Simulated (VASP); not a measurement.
# NbCo2 (Fd-3m) in VASP: notebook, part 2 of 2

VASP 6.6.1. The steps go on from the part before.

## Step 3: Single point, PBEsol (11.86 Å³/atom)

This run uses another cell than the first one, of 11.86 Å³/atom.

INCAR

```
SYSTEM = NbCo2
PREC = Accurate
ENCUT = 520
EDIFF = 1E-6
ISMEAR = 0
SIGMA = 0.1
LREAL = .False.
LASPH = .True.
NELM = 80
ALGO = Fast
ISIF = 2
LWAVE = .False.
LCHARG = .False.
GGA = PS
NBANDS = 40
```

KPOINTS

```
Automatic mesh
0
Gamma
  10 10 10
  0 0 0
```

POSCAR

```
NbCo2
1.0
    0.0000000000      3.2890940630      3.2890940630
    3.2890940630      0.0000000000      3.2890940630
    3.2890940630      3.2890940630      0.0000000000
Nb Co
2 4
Direct
    0.5000000000      0.5000000000      0.5000000000
    0.7500000000      0.7500000000      0.7500000000
    0.1250000000      0.1250000000      0.1250000000
    0.6250000000      0.1250000000      0.1250000000
    0.1250000000      0.1250000000      0.6250000000
    0.1250000000      0.6250000000      0.1250000000
```

Potentials or basis: VASP PAW PBE potentials, release 64 (Nb_sv, Co).

Launch:

```sh
$ cat potpaw_PBE.64/Nb_sv/POTCAR potpaw_PBE.64/Co/POTCAR > POTCAR
$ mpirun -np 1 vasp_std > vasp.out
```

OUTCAR:

```text
SYSTEM = NbCo2
   PREC = Accurate
   ENCUT = 520
   EDIFF = 1E-6
   ISMEAR = 0
   LREAL = .False.
   LASPH = .True.
   NELM = 80
   ISIF = 2
   GGA = PS

 ion  position               nearest neighbor table
   1  0.500  0.500  0.500-   3 2.73   5 2.73   3 2.73   5 2.73   4 2.73   6 2.73   4 2.73   6 2.73
                             6 2.73   3 2.73   5 2.73   4 2.73   2 2.85   2 2.85   2 2.85   2 2.85
   2  0.750  0.750  0.750-   4 2.73   6 2.73   4 2.73   6 2.73   3 2.73   5 2.73   3 2.73   5 2.73
                             3 2.73   5 2.73   4 2.73   6 2.73   1 2.85   1 2.85   1 2.85   1 2.85
   3  0.125  0.125  0.125-   4 2.33   5 2.33   6 2.33   5 2.33   6 2.33   4 2.33   1 2.73   2 2.73
                             1 2.73   2 2.73   1 2.73   2 2.73
   4  0.625  0.125  0.125-   3 2.33   5 2.33   6 2.33   3 2.33   5 2.33   6 2.33   2 2.73   2 2.73
                             1 2.73   1 2.73   2 2.73   1 2.73
   5  0.125  0.125  0.625-   3 2.33   3 2.33   4 2.33   6 2.33   6 2.33   4 2.33   1 2.73   2 2.73
                             1 2.73   2 2.73   1 2.73   2 2.73
   6  0.125  0.625  0.125-   3 2.33   5 2.33   3 2.33   4 2.33   5 2.33   4 2.33   2 2.73   2 2.73
                             1 2.73   1 2.73   1 2.73   2 2.73

  LATTYP: Found a face centered cubic cell.
 ALAT       =     6.5781881260

  Lattice vectors:

 A1 = (   0.0000000000,   3.2890940630,   3.2890940630)
 A2 = (   3.2890940630,   0.0000000000,   3.2890940630)
 A3 = (   3.2890940630,   3.2890940630,   0.0000000000)

Analysis of symmetry for initial positions (statically):
=====================================================================
 Subroutine PRICEL returns:
 Original cell was already a primitive cell.

 Routine SETGRP: Setting up the symmetry group for a
 face centered cubic supercell.

 Subroutine GETGRP returns: Found 48 space group operations
 (whereof 24 operations were pure point group operations)
 out of a pool of 48 trial point group operations.

The static configuration has the point symmetry T_d .
 The point group associated with its full space group is O_h .

Analysis of symmetry for dynamics (positions and initial velocities):
=====================================================================
 Subroutine PRICEL returns:
[... 141 lines left out ...]
  Thomas-Fermi vector in A             =   2.666327
   LORBIT       =      0    0 simple, 1 ext, 2 COOP (PROOUT), +10 PAW based schemes
   GGA     = PS    functional components
   LHFCALC =     F    Hartree Fock is set to
   AEXX    =    0.0000 exact exchange contribution
   IVDW    =     0    specifies the selected vdW correction
   LEPSILON=     F    determine dielectric tensor
   LRPA    =     F    only Hartree local field effects (RPA)
 non-spin polarized calculation
 RMM-DIIS sequential band-by-band and
 Gauss-broadening in eV      SIGMA  =   0.10
  energy-cutoff  :      520.00
  volume of cell :       71.16
 maximum number of plane-waves:      1936
   NGX = 17   NGY = 17   NGZ = 17

 number of electron      61.9999980 magnetization

 Free energy of the ion-electron system (eV)
  ---------------------------------------------------
  ext. energy  EPLUGINS =         0.00000000
  ---------------------------------------------------
  free energy    TOTEN  =       -54.02898532 eV

  energy without entropy =      -53.98750400  energy(sigma->0) =      -54.00824466

 E-fermi :  12.3622     XC(G=0): -13.8034

 val. band max:       12.3538938547   @ k =   0.5000   0.3000   0.0000
 cond. band min:      12.3633246153   @ k =  -0.3000   0.3000   0.0000
 fundamental gap:      0.0094307606
 Fermi energy:        12.3621577334

 k-point     1 :       0.0000    0.0000    0.0000
  band No.  band energies     occupation
      1     -42.5171      2.00000
      2     -42.2936      2.00000
      3     -18.7936      2.00000
      4     -18.7936      2.00000
      5     -18.7936      2.00000
      6     -18.2970      2.00000
[... 1021 lines left out ...]
     39      15.4044      0.00000
     40      15.9584      0.00000

 [... further k-points ...]
[... 5 lines left out ...]
  --------------------------------------------------------------------------------------
  -------------------------------------------------------------------------------------
  Total        3.3486842      3.3486842      3.3486842      0.0000000     -0.0000000     -0.0000000
  in kB       75.3921100     75.3921100     75.3921100      0.0000000     -0.0000000     -0.0000000
  external PRESSURE =      75.3921100 kB  Pullay stress =       0.0000000 kB

 VOLUME and BASIS-vectors are now :
 -----------------------------------------------------------------------------
  energy-cutoff  :      520.00
  volume of cell :       71.16
      direct lattice vectors                 reciprocal lattice vectors
     0.000000000  3.289094063  3.289094063    -0.152017544  0.152017544  0.152017544
     3.289094063  0.000000000  3.289094063     0.152017544 -0.152017544  0.152017544
     3.289094063  3.289094063  0.000000000     0.152017544  0.152017544 -0.152017544

 POSITION                                       TOTAL-FORCE (eV/Angst)
 -----------------------------------------------------------------------------------
      3.28909      3.28909      3.28909         0.000000      0.000000      0.000000
      4.93364      4.93364      4.93364        -0.000000     -0.000000     -0.000000
      0.82227      0.82227      0.82227        -0.000000      0.000000     -0.000000
      0.82227      2.46682      2.46682        -0.000000      0.000000     -0.000000
      2.46682      2.46682      0.82227        -0.000000      0.000000     -0.000000
      2.46682      0.82227      2.46682        -0.000000      0.000000     -0.000000
 -----------------------------------------------------------------------------------
    total drift:                                0.000000      0.000000      0.000000

  FREE ENERGIE OF THE ION-ELECTRON SYSTEM (eV)
  ---------------------------------------------------
  free  energy   TOTEN  =       -54.0289853180 eV

  energy  without entropy=      -53.9875039990  energy(sigma->0) =      -54.00824466
```

stdout:

```text
POSCAR found type information on POSCAR NbCo
 POSCAR found :  2 types and       6 ions
 scaLAPACK will be used
 -----------------------------------------------------------------------------
|                                                                             |
|                                                                             |
|     You enforced a specific xc type in the INCAR file but a different       |
|     I HOPE YOU KNOW WHAT YOU ARE DOING!                                     |
|                                                                             |
 -----------------------------------------------------------------------------

 LDA part: xc-table for (Slater+PW92), standard interpolation
 POSCAR, INCAR and KPOINTS ok, starting setup
 FFT: planning ... GRIDC
 FFT: planning ... GRID_SOFT
 FFT: planning ... GRID
 WAVECAR not read
 entering main loop
WARNING in EDDRMM: call to ZHEGV failed, returncode =   8  4      9
WARNING in EDDRMM: call to ZHEGV failed, returncode =   6  3     15
WARNING in EDDRMM: call to ZHEGV failed, returncode =   6  3      9
WARNING in EDDRMM: call to ZHEGV failed, returncode =   6  3     16
WARNING in EDDRMM: call to ZHEGV failed, returncode =   8  4     20
WARNING in EDDRMM: call to ZHEGV failed, returncode =   8  4     21
WARNING in EDDRMM: call to ZHEGV failed, returncode =   6  3     18
WARNING in EDDRMM: call to ZHEGV failed, returncode =   6  3     31
WARNING in EDDRMM: call to ZHEGV failed, returncode =   6  3     11
WARNING in EDDRMM: call to ZHEGV failed, returncode =   6  3     21
```

Run time: 2.2 min. Hardware: 1 thread of Intel Xeon 6975P-C (Granite Rapids), shared host; peak memory 0.27 GiB.

What came out:

| Item | Value |
| --- | --- |
| Free energy | -54.0290 eV |
| Pressure | 7.5 GPa |
| Band gap on the k mesh | zero (bands 31 and 32 overlap by 0.56 eV) |

Caveat: the cell stands under pressure; the PAW data sets were made with another functional, which shifts forces and pressure a little; the run has no spin polarisation. Spin polarisation is off, so any magnetic state and its effect on volume and gap are missing.
